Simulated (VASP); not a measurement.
# LiRh (P-6m2) in VASP: further runs

Runs on LiRh. Level: PBEsol. Tasks: single point.

All numbers are computed with VASP 6.6.1; they aren't measurements. Logs are shortened: lines on timing, memory, paths and dates and some standing lists are left out, and cuts for length are marked.

### 1 The cell of the first run

Symmetry: P-6m2, No. 187, hexagonal system. Conventional cell: a = 2.626 Å, b = 2.626 Å, c = 4.153 Å, α = 90.00°, β = 90.00°, γ = 120.00°. Li (site symmetry -6m2) has 6 Rh at 2.57 Å and 6 Li at 2.63 Å within 3.4 Å. Within 3.4 Å of Rh (site symmetry -6m2) lie 6 Li at 2.57 Å and 6 Rh at 2.63 Å.

### 2 Single point, PBEsol (strain along c alone, the other axes held: -4.0 %)

File INCAR:

```
SYSTEM = LiRh
ALGO     = Normal         ! electronic algorithm
EDIFF    = 1E-6           ! SCF threshold, eV
ENCUT    = 520            ! plane-wave cutoff, eV
GGA      = PS             ! functional
ISIF     = 2              ! what is computed and relaxed
ISMEAR   = 0              ! smearing method
LASPH    = .True.         ! aspherical terms in the spheres
LCHARG   = .True.         ! write CHGCAR
LELF     = .True.         ! ELF
LREAL    = .False.        ! projectors in reciprocal space
LVHAR    = .True.       
LWAVE    = .False.        ! write WAVECAR
NBANDS   = 16             ! bands
NELM     = 60             ! most SCF steps
PREC     = Accurate       ! precision mode
SIGMA    = 0.1            ! smearing width, eV
```

File KPOINTS:

```
k-points
0
Gamma
  18 18 10
  0 0 0
```

File POSCAR:

```
LiRh
1.0
    2.6256574511      0.0000000000      0.0000000000
   -1.3128287255      2.2738860542      0.0000000000
    0.0000000000      0.0000000000      4.1529561700
Li Rh
1 1
Direct
    0.0000000000      0.0000000000      0.5000000000
    0.6666666667      0.3333333333      0.0000000000
```

Potentials or basis: VASP PAW PBE potentials, release 64 (Li_sv, Rh_pv).

Command:

```bash
> cat potpaw_PBE.64/Li_sv/POTCAR potpaw_PBE.64/Rh_pv/POTCAR > POTCAR
> mpirun -np 1 vasp_std > vasp.out
```

OUTCAR:

```text
SYSTEM = LiRh
   EDIFF = 1E-6
   ENCUT = 520
   GGA = PS
   ISIF = 2
   ISMEAR = 0
   LASPH = .True.
   LREAL = .False.
   NELM = 60
   PREC = Accurate

 ion  position               nearest neighbor table
   1  0.000  0.000  0.500-   2 2.57   2 2.57   2 2.57   2 2.57   2 2.57   2 2.57
   2  0.667  0.333  0.000-   1 2.57   1 2.57   1 2.57   1 2.57   1 2.57   1 2.57

  LATTYP: Found a hexagonal cell.
 ALAT       =     2.6256574511
 C/A-ratio  =     1.5816823966

  Lattice vectors:

 A1 = (   2.6256574511,   0.0000000000,   0.0000000000)
 A2 = (  -1.3128287255,   2.2738860542,   0.0000000000)
 A3 = (   0.0000000000,   0.0000000000,   4.1529561700)

Analysis of symmetry for initial positions (statically):
=====================================================================
 Subroutine PRICEL returns:
 Original cell was already a primitive cell.

 Routine SETGRP: Setting up the symmetry group for a
 hexagonal supercell.

 Subroutine GETGRP returns: Found 12 space group operations
 (whereof 12 operations were pure point group operations)
 out of a pool of 24 trial point group operations.

The static configuration has the point symmetry D_3h.

Analysis of symmetry for dynamics (positions and initial velocities):
=====================================================================
 Subroutine PRICEL returns:
 Original cell was already a primitive cell.

 Routine SETGRP: Setting up the symmetry group for a
 hexagonal supercell.

 Subroutine GETGRP returns: Found 12 space group operations
 (whereof 12 operations were pure point group operations)
 out of a pool of 24 trial point group operations.

The dynamic configuration has the point symmetry D_3h.

 Subroutine INISYM returns: Found 12 space group operations
 (whereof 12 operations are pure point group operations),
 and found     1 'primitive' translations

----------------------------------------------------------------------------------------

                                     Primitive cell

  volume of cell :      24.7950

  direct lattice vectors                    reciprocal lattice vectors
     2.625657451  0.000000000  0.000000000     0.380856992  0.219887887  0.000000000
    -1.312828725  2.273886054  0.000000000     0.000000000  0.439775774  0.000000000
     0.000000000  0.000000000  4.152956170     0.000000000  0.000000000  0.240792332

  length of vectors
     2.625657451  2.625657451  4.152956170     0.439775774  0.439775774  0.240792332

  position of ions in fractional coordinates (direct lattice)
     0.000000000  0.000000000  0.500000000
     0.666666667  0.333333333  0.000000000

  ion indices of the primitive-cell ions
   primitive index   ion index
                 1           1
                 2           2

----------------------------------------------------------------------------------------

 KPOINTS: k-points

Automatic generation of k-mesh.
 Grid dimensions read from file:
 generate k-points for:   18   18   10

 Generating k-lattice:

  Cartesian coordinates                     Fractional coordinates (reciprocal lattice)
     0.021158722  0.012215994  0.000000000     0.055555556 -0.000000000  0.000000000
     0.000000000  0.024431987  0.000000000     0.000000000  0.055555556  0.000000000
     0.000000000  0.000000000  0.024079233     0.000000000  0.000000000  0.100000000

  Length of vectors
     0.024431987  0.024431987  0.024079233

  Shift w.r.t. Gamma in fractional coordinates (k-lattice)
     0.000000000  0.000000000  0.000000000

 Subroutine IBZKPT returns following result:
 ===========================================

 Found    222 irreducible k-points:

 Following reciprocal coordinates:
            Coordinates               Weight
  0.000000  0.000000  0.000000      1.000000
  0.055556 -0.000000  0.000000      6.000000
  0.111111 -0.000000  0.000000      6.000000
  0.166667 -0.000000  0.000000      6.000000
  0.222222 -0.000000  0.000000      6.000000
  0.277778 -0.000000  0.000000      6.000000
[... 16 lines left out ...]
  0.333333  0.111111  0.000000     12.000000
  0.388889  0.111111  0.000000     12.000000
 [... further k-points ...]
   k-points           NKPTS =    222   k-points in BZ     NKDIM =    222   number of bands    NBANDS=     16
   number of dos      NEDOS =    301   number of ions     NIONS =      2
   total plane-waves  NPLWV =  12800
   dimension x,y,z NGX =    20 NGY =   20 NGZ =   32
   dimension x,y,z NGXF=    40 NGYF=   40 NGZF=   64
   ions per type =               1   1
   NGX,Y,Z   is equivalent  to a cutoff of  12.66, 12.66, 12.81 a.u.
   NGXF,Y,Z  is equivalent  to a cutoff of  25.33, 25.33, 25.62 a.u.
 SYSTEM =  LiRh
   PREC   = accura    normal or accurate (medium, high low for compatibility)
   ISTART =      0    job   : 0-new  1-cont  2-samecut
   ICHARG =      2    charge: 1-file 2-atom 10-const
   ISPIN  =      1    spin polarized calculation?
   LNONCOLLINEAR =      F non collinear calculations
   LSORBIT =      F    spin-orbit coupling
   LASPH  =      T    aspherical Exc in radial PAW
   ENCUT  =  520.0 eV  38.22 Ry    6.18 a.u.   4.88  4.88  7.72*2*pi/ulx,y,z
   NELM   =     60;   NELMIN=  2; NELMDL= -5     # of ELM steps
   EDIFF  = 0.1E-05   stopping-criterion for ELM
   LREAL  =      F    real-space projection
[... 7 lines left out ...]
   TEBEG  =    0.0;   TEEND  =   0.0 temperature during run
   PSTRESS=    0.0 pullay stress
   NELECT =      18.0000    total number of electrons
   NUPDOWN=      -1.0000    fix difference up-down
   EMIN   =  10.00;   EMAX   =-10.00  energy-range for DOS
   EFERMI =   0.00;   METHOD = LEGACY
   ISMEAR =     0;   SIGMA  =   0.10  broadening in eV -4-tet -1-fermi 0-gaus
   EFERMI_NEDOS =   21; number of points for ismear=-14 and -15
   IALGO  =     38    algorithm
   IMIX   =      4    mixing-type and parameters
     AMIX     =   0.40;   BMIX     =  1.00
     AMIX_MAG =   1.60;   BMIX_MAG =  1.00
  volume/ion in A,a.u.               =      12.40        83.66
  Fermi-wavevector in a.u.,A,eV,Ry     =   1.471333  2.780416 29.454173  2.164821
  Thomas-Fermi vector in A             =   2.586481
   LORBIT       =      0    0 simple, 1 ext, 2 COOP (PROOUT), +10 PAW based schemes
   GGA     = PS    functional components
   LHFCALC =     F    Hartree Fock is set to
   AEXX    =    0.0000 exact exchange contribution
   IVDW    =     0    specifies the selected vdW correction
   LEPSILON=     F    determine dielectric tensor
   LRPA    =     F    only Hartree local field effects (RPA)
 non-spin polarized calculation
 Gauss-broadening in eV      SIGMA  =   0.10
  energy-cutoff  :      520.00
  volume of cell :       24.79
 maximum number of plane-waves:       699
 NGX is ok and might be reduce to    20
   NGX =  9   NGY =  9   NGZ = 15

 number of electron      18.0000000 magnetization

 Free energy of the ion-electron system (eV)
  ---------------------------------------------------
  ext. energy  EPLUGINS =         0.00000000
  ---------------------------------------------------
  free energy    TOTEN  =       -10.35299966 eV

  energy without entropy =      -10.34698087  energy(sigma->0) =      -10.34999026

 E-fermi :   7.0800     XC(G=0): -11.7357

 val. band max:        7.0770717951   @ k =   0.2222  -0.0000   0.1000
 cond. band min:       7.0843006442   @ k =   0.1111   0.1111   0.1000
 fundamental gap:      0.0072288491
 Fermi energy:         7.0799549214

 k-point     1 :       0.0000    0.0000    0.0000
  band No.  band energies     occupation
      1     -38.5796      2.00000
      2     -38.5500      2.00000
      3     -38.5500      2.00000
      4     -37.2168      2.00000
      5       0.9757      2.00000
      6       3.3901      2.00000
[... 8 lines left out ...]
     15      25.7856      0.00000
     16      28.3839      0.00000

 k-point     2 :       0.0556   -0.0000    0.0000
  band No.  band energies     occupation
      1     -38.5764      2.00000
      2     -38.5725      2.00000
      3     -38.5552      2.00000
      4     -37.2142      2.00000
      5       1.0930      2.00000
      6       3.4328      2.00000
[... 8 lines left out ...]
     15      25.3918      0.00000
     16      28.3825      0.00000

 k-point     3 :       0.1111   -0.0000    0.0000
  band No.  band energies     occupation
      1     -38.6370      2.00000
      2     -38.5703      2.00000
      3     -38.5674      2.00000
      4     -37.2073      2.00000
      5       1.4269      2.00000
      6       3.5545      2.00000
[... 8 lines left out ...]
     15      25.6013      0.00000
     16      28.4092      0.00000

 k-point     4 :       0.1667   -0.0000    0.0000
  band No.  band energies     occupation
      1     -38.7350      2.00000
      2     -38.5933      2.00000
      3     -38.5535      2.00000
      4     -37.1970      2.00000
      5       1.9100      2.00000
      6       3.7144      2.00000
[... 8 lines left out ...]
     15      26.1712      0.00000
     16      27.1753      0.00000

 k-point     5 :       0.2222   -0.0000    0.0000
  band No.  band energies     occupation
      1     -38.8537      2.00000
      2     -38.6215      2.00000
      3     -38.5364      2.00000
      4     -37.1846      2.00000
      5       2.3695      2.00000
      6       3.8107      2.00000
[... 8 lines left out ...]
     15      25.5905      0.00000
     16      26.5639      0.00000

 k-point     6 :       0.2778   -0.0000    0.0000
  band No.  band energies     occupation
      1     -38.9785      2.00000
      2     -38.6513      2.00000
      3     -38.5182      2.00000
      4     -37.1714      2.00000
      5       2.5270      2.00000
      6       3.9885      2.00000
[... 8 lines left out ...]
     15      24.1414      0.00000
     16      26.4175      0.00000
[... 267 lines left out ...]
 k-point    21 :       0.2222    0.1111    0.0000
  band No.  band energies     occupation
      1     -38.9913      2.00000
      2     -38.6865      2.00000
      3     -38.5126      2.00000
      4     -37.1673      2.00000
      5       2.9708      2.00000
      6       4.0103      2.00000
[... 8 lines left out ...]
     15      24.0655      0.00000
     16      27.3267      0.00000

 k-point    22 :       0.2778    0.1111    0.0000
  band No.  band energies     occupation
      1     -39.0912      2.00000
      2     -38.7219      2.00000
      3     -38.4964      2.00000
      4     -37.1558      2.00000
      5       2.8141      2.00000
      6       3.9609      2.00000
[... 8 lines left out ...]
     15      22.8914      0.00000
     16      26.0525      0.00000

 k-point    23 :       0.3333    0.1111    0.0000
  band No.  band energies     occupation
      1     -39.1717      2.00000
      2     -38.7507      2.00000
      3     -38.4832      2.00000
      4     -37.1467      2.00000
      5       2.6065      2.00000
      6       3.7168      2.00000
[... 8 lines left out ...]
     15      21.8101      0.00000
     16      24.5553      0.00000

 k-point    24 :       0.3889    0.1111    0.0000
  band No.  band energies     occupation
      1     -39.2240      2.00000
      2     -38.7695      2.00000
      3     -38.4746      2.00000
      4     -37.1407      2.00000
      5       2.4617      2.00000
      6       3.5688      2.00000
[... 8 lines left out ...]
     15      20.9396      0.00000
     16      23.4317      0.00000

 [... further k-points ...]
[... 5 lines left out ...]
  --------------------------------------------------------------------------------------
  -------------------------------------------------------------------------------------
  Total        0.2086136      0.2086136      1.2577877      0.0000000      0.0000000     -0.0000000
  in kB       13.4799774     13.4799774     81.2744086      0.0000000      0.0000000     -0.0000000
  external PRESSURE =      36.0781211 kB  Pullay stress =       0.0000000 kB

 VOLUME and BASIS-vectors are now :
 -----------------------------------------------------------------------------
  energy-cutoff  :      520.00
  volume of cell :       24.79
      direct lattice vectors                 reciprocal lattice vectors
     2.625657451  0.000000000  0.000000000     0.380856992  0.219887887  0.000000000
    -1.312828725  2.273886054  0.000000000     0.000000000  0.439775774  0.000000000
     0.000000000  0.000000000  4.152956170     0.000000000  0.000000000  0.240792332

 POSITION                                       TOTAL-FORCE (eV/Angst)
 -----------------------------------------------------------------------------------
      0.00000      0.00000      2.07648        -0.000000      0.000000      0.000000
      1.31283      0.75796      0.00000         0.000000     -0.000000      0.000000
 -----------------------------------------------------------------------------------
    total drift:                                0.000000     -0.000000      0.000000

  FREE ENERGIE OF THE ION-ELECTRON SYSTEM (eV)
  ---------------------------------------------------
  free  energy   TOTEN  =       -10.3529996600 eV

  energy  without entropy=      -10.3469808664  energy(sigma->0) =      -10.34999026
```

Run time: 38 s. Hardware: 1 thread of Intel Xeon Platinum 8488C (Sapphire Rapids), shared host; peak memory 0.2 GiB.

What came out:

- Free energy: -10.3530 eV
- Band gap on the k mesh: zero (band 9 reaches 8.73 eV, above the bottom of band 10 at 6.80 eV)

Levels at points of the mesh, in eV from the Fermi level:
| k point | band 6 | band 7 | band 8 | band 9 | band 10 | band 11 | band 12 | band 13 |
| --- | --- | --- | --- | --- | --- | --- | --- | --- |
| (0.00, 0.00, 0.00) | -3.69 | -2.17 | -2.17 | 0.32 | 0.32 | 1.11 | 8.69 | 17.66 |
| (0.50, 0.00, 0.00) | -3.70 | -2.13 | -0.42 | 1.58 | 1.65 | 5.30 | 8.59 | 10.86 |
| (0.00, 0.00, 0.50) | -2.33 | -2.15 | -2.15 | -1.84 | 0.28 | 0.28 | 13.13 | 16.20 |
| (0.50, 0.00, 0.50) | -3.91 | -0.64 | -0.54 | 1.65 | 1.94 | 2.46 | 8.81 | 9.22 |

Caveat: the cell differs from its parent crystal (strain along c alone, the other axes held: -4.0 %); the cutoff is under 1.25 times the usual one of these potentials, so pressure, stress and relaxed cells hold a basis-set (Pulay) error; the PAW data sets were made with another functional, which shifts forces and pressure a little.

### 3 Single point, PBEsol (strain along c alone, the other axes held: -2.0 %)

File INCAR:

```
  PREC = Accurate
  ENCUT = 520
  EDIFF = 1E-7
  ISMEAR = 0
  SIGMA = 0.1
  LREAL = F
  LASPH = T
  NELM = 60
  ALGO = Normal
  ISIF = 2
  LWAVE = F
  LCHARG = F
  GGA = PS
  NBANDS = 16
```

File KPOINTS:

```
regular mesh
0
Gamma
  18 18 10
```

Edit POSCAR of step 2 so:

```diff
@@ -4,3 +4,3 @@
    -1.3128287255      2.2738860542      0.0000000000
-    0.0000000000      0.0000000000      4.1529561700
+    0.0000000000      0.0000000000      4.2394760902
 Li Rh
```

Potentials or basis: VASP PAW PBE potentials, release 64 (Li_sv, Rh_pv).

Command:

```bash
> cat potpaw_PBE.64/Li_sv/POTCAR potpaw_PBE.64/Rh_pv/POTCAR > POTCAR
> mpirun -np 1 vasp_std > vasp.out
```

Run time: 44 s. Hardware: 1 thread of Intel Xeon Platinum 8488C (Sapphire Rapids), shared host; peak memory 0.2 GiB.

Results (log left out):

| Item | Value |
| --- | --- |
| Free energy | -10.3730 eV |
| Band gap on the k mesh | zero (band 9 reaches 8.55 eV, above the bottom of band 10 at 6.65 eV) |

Levels at points of the mesh, in eV from the Fermi level:
| k point | band 7 | band 8 | band 9 | band 10 | band 11 | band 12 |
| --- | --- | --- | --- | --- | --- | --- |
| (0.00, 0.00, 0.00) | -2.17 | -2.17 | 0.32 | 0.32 | 0.87 | 8.16 |
| (0.50, 0.00, 0.00) | -2.07 | -0.42 | 1.57 | 1.64 | 5.15 | 8.34 |
| (0.00, 0.00, 0.50) | -2.16 | -2.16 | -1.95 | 0.28 | 0.28 | 12.60 |
| (0.50, 0.00, 0.50) | -0.69 | -0.52 | 1.64 | 1.87 | 2.44 | 8.69 |

Caveat: the cell differs from its parent crystal (strain along c alone, the other axes held: -2.0 %); the cutoff is under 1.25 times the usual one of these potentials, so pressure, stress and relaxed cells hold a basis-set (Pulay) error; the PAW data sets were made with another functional, which shifts forces and pressure a little.

(Continued in part 2 of 2.)
